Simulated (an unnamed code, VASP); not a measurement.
## Cross-check of Li2Se between VASP and the unnamed code

Aim: how closely do two programs agree when they are given the same cell, functional and k mesh? The cell is taken from a series of VASP runs on this material, whose earlier steps may have relaxed, scaled or displaced it; both programs get it as it stands.

Main program and level: unnamed code; plane waves, with VASP 6.6.1 beside it; relaxation of cell and atoms at r2SCAN.

## Step 1: The structure

The structure is cubic, space group Fm-3m (No. 225). The conventional cell has a = 5.972 Å, b = 5.972 Å, c = 5.972 Å, α = 90.00°, β = 90.00°, γ = 90.00°. Nearest to Se lie 8 Li at 2.59 Å. Nearest to Li lie 4 Se at 2.59 Å. Farther neighbours and most contacts between anions are not listed.

Coordinates:

```cif
data_structure
_symmetry_space_group_name_H-M 'P 1'
_symmetry_Int_Tables_number 1
_cell_length_a 4.2227
_cell_length_b 4.2227
_cell_length_c 4.2227
_cell_angle_alpha 60.000
_cell_angle_beta 60.000
_cell_angle_gamma 60.000
_cell_volume 53.24
loop_
_atom_site_label
_atom_site_type_symbol
_atom_site_fract_x
_atom_site_fract_y
_atom_site_fract_z
_atom_site_occupancy
Se1 Se 0.00000 0.00000 0.00000 1
Li2 Li 0.75000 0.75000 0.75000 1
Li3 Li 0.25000 0.25000 0.25000 1
```

## Step 2: unnamed code: relaxation of cell and atoms, r2SCAN

The unnamed code runs on its default PAW (the set named soft_2) files.

The relaxed volume is the usual yardstick between codes: its relative difference is about their pressure difference at one cell divided by the bulk modulus.

input.yaml

```yaml
crystal:
  lattice:
    - [0.0, 2.9859196153, 2.9859196153]
    - [2.9859196153, 0.0, 2.9859196153]
    - [2.9859196153, 2.9859196153, 0.0]
  atoms:
    - { symbol: Se, position: [0.0, 0.0, 0.0] }
    - { symbol: Li, position: [0.75, 0.75, 0.75] }
    - { symbol: Li, position: [0.25, 0.25, 0.25] }
hamiltonian:
  xc: r2scan
  pseudopotentials: { kind: paw }
kpoints:
  mp_grid: { grid: [6, 6, 6] }
scf:
  occupations: { method: gaussian, width: 0.03 }
relax:
  f_tol: 0.01
  max_steps: 60
  cell: { stress_tol: 0.05 }
output:
  forces: true
  stress: true
```

Run with:

```console
> dft run input.yaml --threads 4 --pin off --max-ram 9216MiB --backend cpu --events-out ev --progress --plain --runs-dir out
```

Numbers of over 12 decimals in the logs are rounded to 6 here.

The program printed:

```text
Engine: dft, aarch64-unknown-linux-gnu
Pseudopotentials: kind: paw
Pseudopotential: Se, paw, valence charge 16, recommended cutoff 500 eV (meta_gga), Se.paw
Pseudopotential: Li, paw, valence charge 3, recommended cutoff 500 eV (meta_gga), Li.paw
Functional definition: r2SCAN
  parameter k0 = 0.174
  parameter k1 = 0.065
  parameter a1 = 4.9479
  exchange = r2scan_x(k0 = k0, k1 = k1, a1 = a1)
  correlation = r2scan_c
Crystal: 3 atoms, lattice volume = 53.243 Å³
Basis set: ecut = 500 eV, 1363 PW (Γ), exchange–correlation on 128×128×128 points (64 copies of the dense FFT grid, shifted against one another)
Bands: 15, of which v1, the nominal top of the filled ones, is band 11 counted from 1 (10 counted from 0)
Symmetry: 48 space group operations
Space group: Fm-3m (ITA 225), of the structure as read, at distance tolerance 3.8e-5 Å
k-points: 16 of 216
Non-local potential: Se, projectors of the file, l = 0: 2, l = 1: 2, l = 2: 3, l = 3: 1
Non-local potential: Li, projectors of the file, l = 0: 3, l = 1: 2, l = 2: 1
PAW form: soft (Blöchl's): semilocal exchange-correlation on the pseudo side does not see the compensation charge
PAW frozen core: Se, regenerated for the run's functional (the file was generated under x = pbe(κ = 0.804, μ = 0.219515), c = pbe(β = 0.066725))
PAW one-centre angular grid: Se, 590 points (default); XC on 160 Gauss nodes
PAW one-centre angular grid: Li, 302 points (default); XC on 327 of its mesh's 2665 points in the sphere
Initial density: superposition of atomic densities (neutral atoms: chi_scale 0, normalization atom), corrected by the library's trained network
Initial wavefunctions: pseudopotential atomic-orbital guess
Functional: x = r2scan, c = r2scan; τ floored in thin density (d = 2e-4 eV/Å³)
SCF iter   1: F=—  HF=-5892.623630 eV  |F-HF|=—  |Δ(HF+E_count)|=         —  Δρ=3.72e-3  dr2=1.11e-2  dr2_τ=7.68e-3  ethr=1.77e-3  ⟨swp⟩=5.8  Hψ=1150  notcnv=0
preconditioner: auto → none  [insulator: Δε(μ)=3.511 eV  Ē_g=11.334 eV  σ=0.030 eV  W_gap=1.00  n_scr=14 (ndim 8)  ℏωp=14.4 eV  f_vac=0.044  D(μ)=0.00/eV (n_scr^D=0)  ε∞_Penn≈2.6]
SCF iter   2: F=—  HF=-5892.681207 eV  |F-HF|=—  |Δ(HF+E_count)|=   5.76e-2  Δρ=1.57e-3  dr2=8.15e-4  dr2_τ=1.05e-4  ethr=5.04e-5  ⟨swp⟩=2.8  Hψ=642  notcnv=0
SCF iter   3: F=—  HF=-5892.681630 eV  |F-HF|=—  |Δ(HF+E_count)|=   4.23e-4  Δρ=6.91e-4  dr2=1.89e-4  dr2_τ=5.62e-6  ethr=3.70e-6  ⟨swp⟩=2.0  Hψ=472  notcnv=0
SCF iter   4: F=—  HF=-5892.681713 eV  |F-HF|=—  |Δ(HF+E_count)|=   8.28e-5  Δρ=5.69e-5  dr2=1.69e-6  dr2_τ=7.43e-8  ethr=8.58e-7  ⟨swp⟩=2.0  Hψ=298  notcnv=0
SCF iter   5: F=—  HF=-5892.681713 eV  |F-HF|=—  |Δ(HF+E_count)|=   1.88e-7  Δρ=9.69e-6  dr2=4.36e-8  dr2_τ=1.95e-9  ethr=7.69e-9  ⟨swp⟩=2.0  Hψ=304  notcnv=0
SCF iter   6: F=-5892.681713 eV  HF=-5892.681713 eV  |F-HF|=7.41e-9  |Δ(HF+E_count)|=   4.70e-8  Δρ=3.66e-6  dr2=3.91e-9  dr2_τ=2.68e-10  ethr=1.98e-10  ⟨swp⟩=2.0  Hψ=793  notcnv=0
SCF 1 converged in 6 iterations: F = -5892.681713 eV  dr2 = 3.91e-9
  greatest PAW one-centre occupation: 1.000 electrons in one spin orbital (limit 2), on the Se atom at site 0 (counted from 0), in its partial waves of l = 2
relax step   1: F+E_penalty+E_count = -5892.68171301 eV  Δ(F+E_penalty+E_count) = +0.000e0 eV  max|allowed force component| = 2.159e-17 eV/Å  Δτ_max = 0.0000 Å  P = +0.242 GPa  Ω = 53.243 Å³  (6 SCF iters, dr2 threshold 1.00e-7 eV, accepted)
[...]
relax step   2: F+E_penalty+E_count = -5892.68197188 eV  Δ(F+E_penalty+E_count) = -2.589e-4 eV  max|allowed force component| = 1.079e-17 eV/Å  Δτ_max = 0.0000 Å  P = +0.025 GPa  Ω = 53.568 Å³  energy of the carried Pulay correction = -9.780e-6 eV  (4 SCF iters, dr2 threshold 1.46e-7 eV, accepted)
[...]
relax step   3: F+E_penalty+E_count = -5892.68198340 eV  Δ(F+E_penalty+E_count) = -1.152e-5 eV  max|allowed force component| = 2.506e-17 eV/Å  Δτ_max = 0.0000 Å  P = +0.025 GPa  Ω = 53.568 Å³  stress off target by 2.45e-2 GPa  SCF on the basis re-selected at this cell (its energy is not comparable with the rows above)  (5 SCF iters)
basis re-selected at this cell: Δ(F+E_penalty+E_count) = -1.152e-5 eV, ΔP = -0.000 GPa vs the last step (what re-selecting the basis moved, of the pressure what is left beyond the Pulay correction that the steps carried, after the strain that the cell walked since its last selection, with what the two solves' SCF thresholds leave and, on support functions, any second-order correction that the steps lacked; it is no m [...]
SCF converged after 5 iterations
Free energy (F): -5892.681983 eV
Harris-Foulkes:  -5892.681983 eV  (|F-HF|=1.64e-11)
Internal energy: -5892.681983 eV  (E = F + TS)
E sigma→0 (E₀):  -5892.681983 eV
Fermi energy:    4.942503 eV
--- Per-component energies (eV) ---
  E_band       = -607.389062
  E_kinetic    = 164.932858
  E_local      = -3012.488380  (includes V_loc(G=0)·N_el)
  E_nonlocal   = -662.664593
  E_hartree    = 1428.940311
  E_xc         = -120.989286
  E_vxc        = -137.954079  (∫ρ·V_xc dr)
  E_paw        = -1968.279230  (= ΣΔE_a)
  E_vpaw       = 175.834766  (= ΣTr[D̂ρ^β])
  E_aug_tail   = -0.000422  (compensation charges beyond the density's cutoff)
  E_vtau       = 7.070200  (kinetic-family band-sum trace: ∫τ·v_τ [+ j·A + Jᵃ·Aᵃ] dr)
  E_ewald      = -1720.368470
  E_core_change = -1.764770  (= ΣΔE_core)
  E_smearing   = -0.000000  (= −TS)
  E_closure    = -0.000000  (closes the sum)
  Σ components = -5892.681983   (vs F -5892.681983, Δ=0.00e0)
--- Forces (eV/Å), atoms counted from 1 ---
  atom   1  Se     0.00000000    -0.00000000     0.00000000
  atom   2  Li    -0.00000000    -0.00000000     0.00000000
  atom   3  Li     0.00000000     0.00000000     0.00000000
  max |Σ_I F_I| component: 9.25e-18 eV/Å
--- Stress (GPa, compression-positive) ---
        0.024515      -0.000000      -0.000000
       -0.000000       0.024515      -0.000000
       -0.000000      -0.000000       0.024515
  P = ⅓ Tr σ = 0.0245 GPa (0.245 kbar)
--- Relaxed structure (2 steps of the walk, 2 accepted, 1 SCFs on fresh bases) ---
  F+E_penalty+E_count = -5892.68198340 eV   max|allowed force component| = 2.506e-17 eV/Å   (the final SCF, on the basis selected at the relaxed cell)
  cell:  # Å, volume = 53.5676 Å³
    - [0, 2.991972, 2.991972]
    - [2.991972, 0, 2.991972]
    - [2.991972, 2.991972, 0]
  atoms:
    - { symbol: Se, position: [0, 0, 0] }
    - { symbol: Li, position: [0.750000, 0.750000, 0.750000] }
    - { symbol: Li, position: [0.25, 0.25, 0.25] }
```

Wall time 2.3 s (4 threads of Arm Neoverse V1, shared host); peak memory 0.46 GiB; 7.8 s of CPU time.

## Step 3: VASP: relaxation of cell and atoms, r2SCAN

The same cell, functional, mesh and smearing now go to VASP, with its own data sets and cutoff.

Lines of VASP's logs that name or quote its potential files are left out.

INCAR

```
SYSTEM = Li2Se
PREC = Accurate
ENCUT = 650
EDIFF = 1E-06
NELM = 100
ISMEAR = 0
SIGMA = 0.03
LREAL = .FALSE.
ALGO = Normal
METAGGA = R2SCAN
LASPH = .TRUE.
NBANDS = 12
LORBIT = 11
LWAVE = .FALSE.
LCHARG = .FALSE.
KPAR = 4
IBRION = 2
NSW = 50
ISIF = 3
EDIFFG = -0.006
```

POSCAR

```
Li2Se
1.0
    0.0000000000      2.9859196153      2.9859196153
    2.9859196153      0.0000000000      2.9859196153
    2.9859196153      2.9859196153      0.0000000000
Se Li
1 2
Direct
    0.0000000000      0.0000000000      0.0000000000
    0.7500000000      0.7500000000      0.7500000000
    0.2500000000      0.2500000000      0.2500000000
```

KPOINTS

```
Automatic mesh
0
Gamma
6 6 6
0 0 0
```

Potentials, in the order of the species: Se and Li_sv (PBE family, release 64).

Run with:

```console
> mpirun -np 4 vasp_std
```

The program printed:

```text
[banner, memory and clock lines left out]
running    4 mpi-ranks, on    1 nodes
 distrk:  each k-point on    1 cores,    4 groups
 distr:  one band on    1 cores,    1 groups

 POSCAR found type information on POSCAR SeLi
 POSCAR found :  2 types and       3 ions
|                                                                             |
|               ----> ADVICE to this user running VASP <----                  |
|                                                                             |
|     You enforced a specific xc type in the INCAR file but a different       |
|     [... a line on the potential file left out ...]
|     I HOPE YOU KNOW WHAT YOU ARE DOING!                                     |
|                                                                             |

 LDA part: xc-table for (None), standard interpolation
 POSCAR, INCAR and KPOINTS ok, starting setup
 FFT: planning ... GRIDC
 FFT: planning ... GRID_SOFT
 FFT: planning ... GRID
 WAVECAR not read
 entering main loop
       N       E                     dE             d eps       ncg     rms          rms(c)
DAV:   1     0.404513969987E+02    0.40451E+02   -0.64912E+03   384   0.118E+03
DAV:   2    -0.163639549689E+02   -0.56815E+02   -0.51896E+02   452   0.229E+02
DAV:   3    -0.250041590781E+02   -0.86402E+01   -0.86024E+01   752   0.545E+01
DAV:   4    -0.251574387840E+02   -0.15328E+00   -0.15322E+00   480   0.114E+01
DAV:   5    -0.251622588251E+02   -0.48200E-02   -0.48197E-02   604   0.138E+00    0.308E+00
DAV:   6    -0.234201930194E+02    0.17421E+01   -0.67665E-01   564   0.567E+00    0.227E+00
DAV:   7    -0.234368468632E+02   -0.16654E-01   -0.24445E-01   440   0.304E+00    0.711E-01
DAV:   8    -0.234389594918E+02   -0.21126E-02   -0.12607E-02   440   0.870E-01    0.268E-01
DAV:   9    -0.234399254978E+02   -0.96601E-03   -0.25586E-03   440   0.511E-01    0.190E-01
DAV:  10    -0.234399439758E+02   -0.18478E-04   -0.98195E-05   616   0.915E-02    0.654E-02
DAV:  11    -0.234399801117E+02   -0.36136E-04   -0.37898E-05   420   0.600E-02    0.254E-02
DAV:  12    -0.234399769257E+02    0.31860E-05   -0.29890E-06   520   0.160E-02    0.981E-03
DAV:  13    -0.234399750033E+02    0.19224E-05   -0.28742E-07   320   0.494E-03    0.147E-03
DAV:  14    -0.234399751067E+02   -0.10334E-06   -0.46205E-08   216   0.177E-03
   1 F= -.23439975E+02 E0= -.23439975E+02  d E =-.234400E+02
 curvature:   0.00 expect dE= 0.000E+00 dE for cont linesearch  0.000E+00
 trial: gam= 0.00000 g(F)=  0.320E-49 g(S)=  0.244E-05 ort = 0.000E+00 (trialstep = 0.100E+01)
 search vector abs. value=  0.244E-05
 reached required accuracy - stopping structural energy minimisation
```

From OUTCAR (step 3):

```text
ion  position               nearest neighbor table
   1  0.000  0.000  0.000-   2 2.59   3 2.59   2 2.59   2 2.59   3 2.59   2 2.59   3 2.59   3 2.59

  LATTYP: Found a face centered cubic cell.
 ALAT       =     5.9718392306

 Subroutine GETGRP returns: Found 48 space group operations
 (whereof 48 operations were pure point group operations)

The static configuration has the point symmetry O_h .

 Found     16 irreducible k-points:

   k-points           NKPTS =     16   k-points in BZ     NKDIM =     16   number of bands    NBANDS=     12

   dimension x,y,z NGX =    36 NGY =   36 NGZ =   36
   dimension x,y,z NGXF=    72 NGYF=   72 NGZF=   72

   ENCUT  =  650.0 eV  47.77 Ry    6.91 a.u.   8.78  8.78  8.78*2*pi/ulx,y,z

   NELECT =      12.0000    total number of electrons

 k-points in reciprocal lattice and weights: Automatic mesh
   0.00000000  0.00000000  0.00000000       0.005
   0.16666667  0.00000000  0.00000000       0.037
   0.33333333  0.00000000  0.00000000       0.037
   0.50000000  0.00000000  0.00000000       0.019
   0.16666667  0.16666667  0.00000000       0.028
   0.33333333  0.16666667  0.00000000       0.111
   0.50000000  0.16666667  0.00000000       0.111
  -0.33333333  0.16666667  0.00000000       0.111
  -0.16666667  0.16666667  0.00000000       0.056
[...]
-0.33333333  0.33333333  0.16666667       0.111
  -0.33333333  0.50000000  0.16666667       0.056

 average (electrostatic) potential at core
       1 -59.5790       2 -67.1597       3 -67.1597

 E-fermi :   0.9882

 k-point     1 :       0.0000    0.0000    0.0000
  band No.  band energies     occupation
    ...
      2     -45.3180      2.00000
      3     -11.0144      2.00000
      4       0.7984      2.00000
      5       0.7984      2.00000
      6       0.7984      2.00000
      7       5.0141      0.00000
      8       7.1148      0.00000
      9       7.1148      0.00000
     10       7.1151      0.00000
     11      12.0266      0.00000
    ...

 k-point     2 :       0.1667    0.0000    0.0000
  band No.  band energies     occupation
    ...
      2     -45.3198      2.00000
      3     -10.9250      2.00000
      4      -0.2032      2.00000
      5       0.6443      2.00000
      6       0.6443      2.00000
      7       5.7225      0.00000
      8       7.4914      0.00000
      9       7.4917      0.00000
     10       7.7947      0.00000
     11      10.6479      0.00000
    ...

 k-point     3 :       0.3333    0.0000    0.0000
  band No.  band energies     occupation
    ...
      2     -45.3240      2.00000
      3     -10.7316      2.00000
      4      -1.5859      2.00000
      5       0.3797      2.00000
      6       0.3797      2.00000
      7       6.4958      0.00000
      8       7.5969      0.00000
      9       7.5971      0.00000
     10       9.0291      0.00000
     11      11.2147      0.00000
    ...

  Total       -0.0071085     -0.0071085     -0.0071085     -0.0000000      0.0000000     -0.0000000
  in kB       -0.2139068     -0.2139068     -0.2139068     -0.0000000      0.0000000     -0.0000000
  external PRESSURE =      -0.2139068 kB  Pullay stress =       0.0000000 kB

  energy-cutoff  :      650.00
  volume of cell :       53.24
      direct lattice vectors                 reciprocal lattice vectors
     0.000000000  2.985919615  2.985919615    -0.167452599  0.167452599  0.167452599
     2.985919615  0.000000000  2.985919615     0.167452599 -0.167452599  0.167452599
     2.985919615  2.985919615  0.000000000     0.167452599  0.167452599 -0.167452599

 POSITION                                       TOTAL-FORCE (eV/Angst)
 -----------------------------------------------------------------------------------
      0.00000      0.00000      0.00000        -0.000000     -0.000000     -0.000000
      4.47888      4.47888      4.47888        -0.000000      0.000000     -0.000000
      1.49296      1.49296      1.49296         0.000000     -0.000000      0.000000
 -----------------------------------------------------------------------------------
    total drift:                                0.000000      0.000000      0.000000

  FREE ENERGIE OF THE ION-ELECTRON SYSTEM (eV)
  ---------------------------------------------------
  free  energy   TOTEN  =       -23.4399751067 eV

  energy  without entropy=      -23.4399751067  energy(sigma->0) =      -23.43997511

 reached required accuracy - stopping structural energy minimisation

 total charge
# of ion       s       p       d       tot
------------------------------------------
    1        1.414   2.568   0.004   3.986
    2        2.015   0.016   0.000   2.031
    3        2.015   0.016   0.000   2.031
--------------------------------------------------
tot          5.444   2.600   0.004   8.048

[... 3 further parts left out ...]
```

## Step 4: Comparison

Known differences besides the potentials themselves: VASP keeps PBE cores, the unnamed code makes them for the functional; both relaxations stop at a tolerance, which leaves soft axes loose, and VASP keeps its plane-wave basis; the data sets hold 22 valence electrons in the unnamed code (default PAW (the set named soft_2) files) and 12 in VASP; the cutoff is 500 eV in the unnamed code and 650 eV in VASP; the unnamed code adds a Pulay correction to the stress that steers its cell, VASP none. Total energies have different zeros and are not compared.

Both answers:

| quantity | unnamed code | VASP | difference |
| --- | --- | --- | --- |
| volume (Å³) | 53.57 | 53.24 | +0.61 % |
| edge a after relaxation, in the typed setting (Å) | 4.231 | 4.223 | +0.20 % |

The walks stopped with 0.02 GPa left in the unnamed code and -0.02 GPa in VASP; each walk ends within a tolerance, so the volume difference is uncertain by about these residues over the bulk modulus, most in soft cells.

## Step 5: Outcome

* difference in volume (relaxation of cell and atoms, r2SCAN): 0.61 %

The difference in volume is 0.61 % (relaxation of cell and atoms, r2SCAN), within the 1.2 % picked in this series as the mark of a large difference, as far as the stopping tolerances let one tell. 1 further run of this series is not shown here. Such differences can come from data sets, numerical settings and the points named under the comparisons, not from the functional's error against experiment.

[Lines on the potential files, build, host, timing and source positions are cut from VASP's logs without a mark.]

[Logs are printed without paths, hosts, clocks, repeated set-up lines and the standing remarks that a program may print on its own settings, such as how far it seeks lower states.]

[Hosts, paths, dates, database ids (printed as entryN), source tags and the programs' standing remarks are cut or masked in the printed files.]
